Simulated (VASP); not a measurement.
# TeAs (I4mm) in VASP: further runs

The runs below take TeAs through single point, with PBEsol.

Everything below comes from runs of VASP 6.6.1. Logs are shortened: lines on timing, memory, paths and dates and some standing lists are left out, and cuts for length are marked.

## Step 1: The cell of the first run

The structure is tetragonal, space group I4mm (No. 107). Conventional cell: a = 4.197 Å, b = 4.197 Å, c = 5.935 Å, α = 90.00°, β = 90.00°, γ = 90.00°. Within 3.4 Å of Te (site symmetry 4mm) lie 6 As at 2.61 to 3.32 Å. As (site symmetry 4mm) has 6 Te at 2.61 to 3.32 Å within 3.4 Å.

## Step 2: Single point, PBEsol (shortest bond scaled by 0.88)

Contents of INCAR:

```
PREC     = Accurate       # precision mode
ENCUT    = 500            # plane-wave cutoff, eV
EDIFF    = 1E-6           # SCF threshold, eV
ISMEAR   = -1             # smearing method
SIGMA    = 0.05           # smearing width, eV
LREAL    = F              # projectors in reciprocal space
LASPH    = T              # aspherical terms in the spheres
NELM     = 120            # most SCF steps
ALGO     = Normal         # electronic algorithm
ISIF     = 2              # what is computed and relaxed
LWAVE    = F              # write WAVECAR
LCHARG   = F              # write CHGCAR
GGA      = PS             # functional
NBANDS   = 12             # bands
GGA_COMPAT= F
```

Contents of KPOINTS:

```
regular mesh
0
Gamma
  9 9 9
```

Contents of POSCAR:

```
TeAs
1.0
    0.0000000000      2.9676670000      2.9676670000
    2.9676670000      0.0000000000      2.9676670000
    2.9676670000      2.9676670000      0.0000000000
Te As
1 1
Direct
    0.4700000000      0.4700000000      0.5300000000
    0.0300000000      0.0300000000     -0.0300000000
```

Potentials or basis: VASP PAW PBE potentials, release 64 (Te, As).

Run with:

```
cat potpaw_PBE.64/Te/POTCAR potpaw_PBE.64/As/POTCAR > POTCAR
mpirun -np 1 vasp_std > vasp.out
```

OUTCAR:

```text
PREC = Accurate
   ENCUT = 500
   EDIFF = 1E-6
   ISMEAR = -1
   LREAL = F
   LASPH = T
   NELM = 120
   ISIF = 2
   GGA = PS

 ion  position               nearest neighbor table
   1  0.470  0.470  0.530-   2 2.61   2 2.99   2 2.99   2 2.99   2 2.99
   2  0.030  0.030  0.970-   1 2.61   1 2.99   1 2.99   1 2.99   1 2.99

  LATTYP: Found a face centered cubic cell.
 ALAT       =     5.9353340000

  Lattice vectors:

 A1 = (   0.0000000000,   2.9676670000,   2.9676670000)
 A2 = (   2.9676670000,   0.0000000000,   2.9676670000)
 A3 = (   2.9676670000,   2.9676670000,   0.0000000000)

Analysis of symmetry for initial positions (statically):
=====================================================================
 Subroutine PRICEL returns:
 Original cell was already a primitive cell.

 Routine SETGRP: Setting up the symmetry group for a
 face centered cubic supercell.

 Subroutine GETGRP returns: Found  8 space group operations
 (whereof  8 operations were pure point group operations)
 out of a pool of 48 trial point group operations.

The static configuration has the point symmetry C_4v.

Analysis of symmetry for dynamics (positions and initial velocities):
=====================================================================
 Subroutine PRICEL returns:
 Original cell was already a primitive cell.

 Routine SETGRP: Setting up the symmetry group for a
 face centered cubic supercell.

 Subroutine GETGRP returns: Found  8 space group operations
 (whereof  8 operations were pure point group operations)
 out of a pool of 48 trial point group operations.

The dynamic configuration has the point symmetry C_4v.

 Subroutine INISYM returns: Found  8 space group operations
 (whereof  8 operations are pure point group operations),
 and found     1 'primitive' translations

----------------------------------------------------------------------------------------

                                     Primitive cell

  volume of cell :      52.2728

  direct lattice vectors                    reciprocal lattice vectors
     0.000000000  2.967667000  2.967667000    -0.168482515  0.168482515  0.168482515
     2.967667000  0.000000000  2.967667000     0.168482515 -0.168482515  0.168482515
     2.967667000  2.967667000  0.000000000     0.168482515  0.168482515 -0.168482515

  length of vectors
     4.196914920  4.196914920  4.196914920     0.291820276  0.291820276  0.291820276

  position of ions in fractional coordinates (direct lattice)
     0.470000000  0.470000000  0.530000000
[... 86 lines left out ...]
   POTIM  = 0.5000    time-step for ionic-motion
   TEBEG  =    0.0;   TEEND  =   0.0 temperature during run
   PSTRESS=    0.0 pullay stress
   NELECT =      11.0000    total number of electrons
   NUPDOWN=      -1.0000    fix difference up-down
   EMIN   =  10.00;   EMAX   =-10.00  energy-range for DOS
   EFERMI =   0.00;   METHOD = LEGACY
   ISMEAR =    -1;   SIGMA  =   0.05  broadening in eV -4-tet -1-fermi 0-gaus
   EFERMI_NEDOS =   21; number of points for ismear=-14 and -15
   IALGO  =     38    algorithm
   IMIX   =      4    mixing-type and parameters
     AMIX     =   0.40;   BMIX     =  1.00
     AMIX_MAG =   1.60;   BMIX_MAG =  1.00
  volume/ion in A,a.u.               =      26.14       176.38
  Fermi-wavevector in a.u.,A,eV,Ry     =   0.973749  1.840120 12.900881  0.948188
  Thomas-Fermi vector in A             =   2.104154
   LORBIT       =      0    0 simple, 1 ext, 2 COOP (PROOUT), +10 PAW based schemes
   GGA     = PS    functional components
   LHFCALC =     F    Hartree Fock is set to
   AEXX    =    0.0000 exact exchange contribution
   IVDW    =     0    specifies the selected vdW correction
   LEPSILON=     F    determine dielectric tensor
   LRPA    =     F    only Hartree local field effects (RPA)
 non-spin polarized calculation
  energy-cutoff  :      500.00
  volume of cell :       52.27
 maximum number of plane-waves:      1363
   NGX = 15   NGY = 15   NGZ = 15

 number of electron      11.0000000 magnetization

 Free energy of the ion-electron system (eV)
  ---------------------------------------------------
  ext. energy  EPLUGINS =         0.00000000
  ---------------------------------------------------
  free energy    TOTEN  =        -8.27235563 eV

  energy without entropy =       -8.25957366  energy(sigma->0) =       -8.26596465

 E-fermi :   6.4998     XC(G=0):  -9.8908

 val. band max:        6.4406968407   @ k =   0.3333   0.1111   0.0000
 cond. band min:       6.5025872729   @ k =   0.3333   0.0000   0.0000
 fundamental gap:      0.0618904322
 Fermi energy:         6.4998387460

 k-point     1 :       0.0000    0.0000    0.0000
  band No.  band energies     occupation
      1      -8.1113      2.00000
      2      -0.6196      2.00000
      3       3.1669      2.00000
      4       3.9438      2.00000
      5       3.9438      2.00000
      6       7.8133      0.00000
      7       7.8133      0.00000
      8       8.9920      0.00000
      9      11.3438      0.00000
     10      11.8261      0.00000
     11      11.8261      0.00000
     12      13.3294      0.00000
[... 331 lines left out ...]
 k-point    24 :       0.3333    0.2222    0.0000
  band No.  band energies     occupation
      1      -6.9435      2.00000
      2      -2.9596      2.00000
      3       2.4023      2.00000
      4       2.6262      2.00000
      5       3.1437      2.00000
      6       7.9233      0.00000
      7       8.8526      0.00000
      8       9.0661      0.00000
      9       9.5523      0.00000
     10      14.5976      0.00000
     11      14.6163      0.00000
     12      15.5028      0.00000

 [... further k-points ...]

------------------------ aborting loop because EDIFF is reached ----------------------------------------

  FORCE on cell =-STRESS in cart. coord.  units (eV):
  Direction    XX          YY          ZZ          XY          YZ          ZX
  --------------------------------------------------------------------------------------
  -------------------------------------------------------------------------------------
  Total        0.0909188      0.0909188      0.7305817      0.0000000      0.0000000      0.0000000
  in kB        2.7866904      2.7866904     22.3925662      0.0000000      0.0000000      0.0000000
  external PRESSURE =       9.3219823 kB  Pullay stress =       0.0000000 kB

 VOLUME and BASIS-vectors are now :
 -----------------------------------------------------------------------------
  energy-cutoff  :      500.00
  volume of cell :       52.27
      direct lattice vectors                 reciprocal lattice vectors
     0.000000000  2.967667000  2.967667000    -0.168482515  0.168482515  0.168482515
     2.967667000  0.000000000  2.967667000     0.168482515 -0.168482515  0.168482515
     2.967667000  2.967667000  0.000000000     0.168482515  0.168482515 -0.168482515

 POSITION                                       TOTAL-FORCE (eV/Angst)
 -----------------------------------------------------------------------------------
      2.96767      2.96767      2.78961         0.000000      0.000000      1.123892
      2.96767      2.96767      0.17806         0.000000      0.000000     -1.123892
 -----------------------------------------------------------------------------------
    total drift:                               -0.000000     -0.000000      0.000032

  FREE ENERGIE OF THE ION-ELECTRON SYSTEM (eV)
  ---------------------------------------------------
  free  energy   TOTEN  =        -8.2723556318 eV

  energy  without entropy=       -8.2595736644  energy(sigma->0) =       -8.26596465
```

OSZICAR:

```text
N       E                     dE             d eps       ncg     rms          rms(c)
DAV:   1     0.281869922394E+02    0.28187E+02   -0.40483E+03  1800   0.694E+02
DAV:   2    -0.665025223007E+01   -0.34837E+02   -0.33172E+02  2492   0.111E+02
DAV:   3    -0.829525198469E+01   -0.16450E+01   -0.16131E+01  2248   0.238E+01
DAV:   4    -0.831174355409E+01   -0.16492E-01   -0.16485E-01  2108   0.290E+00
DAV:   5    -0.831200395370E+01   -0.26040E-03   -0.26040E-03  2268   0.383E-01    0.899E+00
DAV:   6    -0.827712980363E+01    0.34874E-01   -0.99626E-02  2004   0.120E+00    0.543E+00
DAV:   7    -0.827297553101E+01    0.41543E-02   -0.32588E-02  2212   0.865E-01    0.110E+00
DAV:   8    -0.827238038338E+01    0.59515E-03   -0.56600E-03  2028   0.365E-01    0.213E-01
DAV:   9    -0.827235704236E+01    0.23341E-04   -0.43654E-04  2284   0.130E-01    0.524E-02
DAV:  10    -0.827235568117E+01    0.13612E-05   -0.16251E-05  2160   0.249E-02    0.181E-02
DAV:  11    -0.827235563184E+01    0.49321E-07   -0.45330E-06  2164   0.959E-03
   1 F= -.82723556E+01 E0= -.82659646E+01  d E =-.127820E-01
```

It took 16 s on 1 thread of Intel Xeon 6975P-C (Granite Rapids), shared host; peak memory 0.2 GiB.

Results:

- Free energy: -8.2724 eV
- Pressure: 0.9 GPa
- Largest force: 1.124 eV/Å
- Band gap on the k mesh: zero (an odd number of electrons rules out a gap without spin polarisation)

Forces in eV/Å, atoms in the order of the input:
```
Te   0.000  0.000  1.124
As   0.000  0.000 -1.124
```

Caveat: the cell differs from its parent crystal (shortest bond scaled by 0.88); the PAW data sets were made with another functional, which shifts forces and pressure a little; spin-orbit coupling is left out, which moves the levels of the heavy elements.

## Step 3: Single point, PBEsol (shortest bond scaled by 0.88)

Contents of INCAR:

```
SYSTEM = TeAs
PREC = Accurate
ENCUT = 500
EDIFF = 1E-6
ISMEAR = -1
SIGMA = 0.05
LREAL = .False.
LASPH = .True.
NELM = 120
ALGO = Normal
ISIF = 2
LWAVE = .False.
LCHARG = .True.
GGA = PS
LELF = .True.
LVHAR = .True.
NBANDS = 12
GGA_COMPAT = .False.
```

Contents of KPOINTS:

```
Automatic mesh
0
Gamma
  9 9 9
  0 0 0
```

POSCAR is that of step 2.

Potentials or basis: VASP PAW PBE potentials, release 64 (Te, As).

Run with:

```
cat potpaw_PBE.64/Te/POTCAR potpaw_PBE.64/As/POTCAR > POTCAR
mpirun -np 1 vasp_std > vasp.out
```

OUTCAR:

```text
SYSTEM = TeAs
   PREC = Accurate
   ENCUT = 500
   EDIFF = 1E-6
   ISMEAR = -1
   LREAL = .False.
   LASPH = .True.
   NELM = 120
   ISIF = 2
   GGA = PS

 ion  position               nearest neighbor table
   1  0.470  0.470  0.530-   2 2.61   2 2.99   2 2.99   2 2.99   2 2.99
   2  0.030  0.030  0.970-   1 2.61   1 2.99   1 2.99   1 2.99   1 2.99

  LATTYP: Found a face centered cubic cell.
 ALAT       =     5.9353340000

  Lattice vectors:

 A1 = (   0.0000000000,   2.9676670000,   2.9676670000)
[... 535 lines left out ...]
      6       7.9233      0.00000
      7       8.8526      0.00000
      8       9.0661      0.00000
      9       9.5523      0.00000
     10      14.5976      0.00000
     11      14.6163      0.00000
     12      15.5028      0.00000

 [... further k-points ...]
[... 5 lines left out ...]
  --------------------------------------------------------------------------------------
  -------------------------------------------------------------------------------------
  Total        0.0909188      0.0909188      0.7305817      0.0000000      0.0000000      0.0000000
  in kB        2.7866904      2.7866904     22.3925662      0.0000000      0.0000000      0.0000000
  external PRESSURE =       9.3219823 kB  Pullay stress =       0.0000000 kB

 VOLUME and BASIS-vectors are now :
 -----------------------------------------------------------------------------
  energy-cutoff  :      500.00
  volume of cell :       52.27
      direct lattice vectors                 reciprocal lattice vectors
     0.000000000  2.967667000  2.967667000    -0.168482515  0.168482515  0.168482515
     2.967667000  0.000000000  2.967667000     0.168482515 -0.168482515  0.168482515
     2.967667000  2.967667000  0.000000000     0.168482515  0.168482515 -0.168482515

 POSITION                                       TOTAL-FORCE (eV/Angst)
 -----------------------------------------------------------------------------------
      2.96767      2.96767      2.78961         0.000000      0.000000      1.123892
      2.96767      2.96767      0.17806         0.000000      0.000000     -1.123892
 -----------------------------------------------------------------------------------
    total drift:                               -0.000000     -0.000000      0.000032

  FREE ENERGIE OF THE ION-ELECTRON SYSTEM (eV)
  ---------------------------------------------------
  free  energy   TOTEN  =        -8.2723556318 eV

  energy  without entropy=       -8.2595736644  energy(sigma->0) =       -8.26596465
```

stdout:

```text
POSCAR found type information on POSCAR TeAs
 POSCAR found :  2 types and       2 ions
 scaLAPACK will be used
 -----------------------------------------------------------------------------
|                                                                             |
|                                                                             |
|     You enforced a specific xc type in the INCAR file but a different       |
|     I HOPE YOU KNOW WHAT YOU ARE DOING!                                     |
|                                                                             |
 -----------------------------------------------------------------------------

 LDA part: xc-table for (Slater+PW92), standard interpolation
 POSCAR, INCAR and KPOINTS ok, starting setup
 FFT: planning ... GRIDC
 FFT: planning ... GRID_SOFT
 FFT: planning ... GRID
 WAVECAR not read
 entering main loop
```

Run time: 17 s. Hardware: 1 thread of Intel Xeon 6975P-C (Granite Rapids), shared host; peak memory 0.19 GiB.

Results:

```yaml
Free_energy: -8.2724 eV
Pressure: 0.9 GPa
Largest_force: 1.124 eV/Å
Band_gap_on_the_k_mesh: zero (an odd number of electrons rules out a gap without spin polarisation)
```

Forces on the atoms (eV/Å):
```
Te   0.000  0.000  1.124
As   0.000  0.000 -1.124
```

Stress tensor (GPa, compression positive):
```
0.28 0.00 0.00
0.00 0.28 0.00
0.00 0.00 2.24
```

Levels at points of the mesh, in eV from the Fermi level:
```tsv
k point	band 1	band 2	band 3	band 4	band 5	band 6	band 7	band 8	band 9	band 10
(0.00, 0.00, 0.00)	-14.61	-7.12	-3.33	-2.56	-2.56	1.31	1.31	2.49	4.84	5.33
```

Caveat: the cell differs from its parent crystal (shortest bond scaled by 0.88); the PAW data sets were made with another functional, which shifts forces and pressure a little; spin-orbit coupling is left out, which moves the levels of the heavy elements.

[end of part 1 of 2]
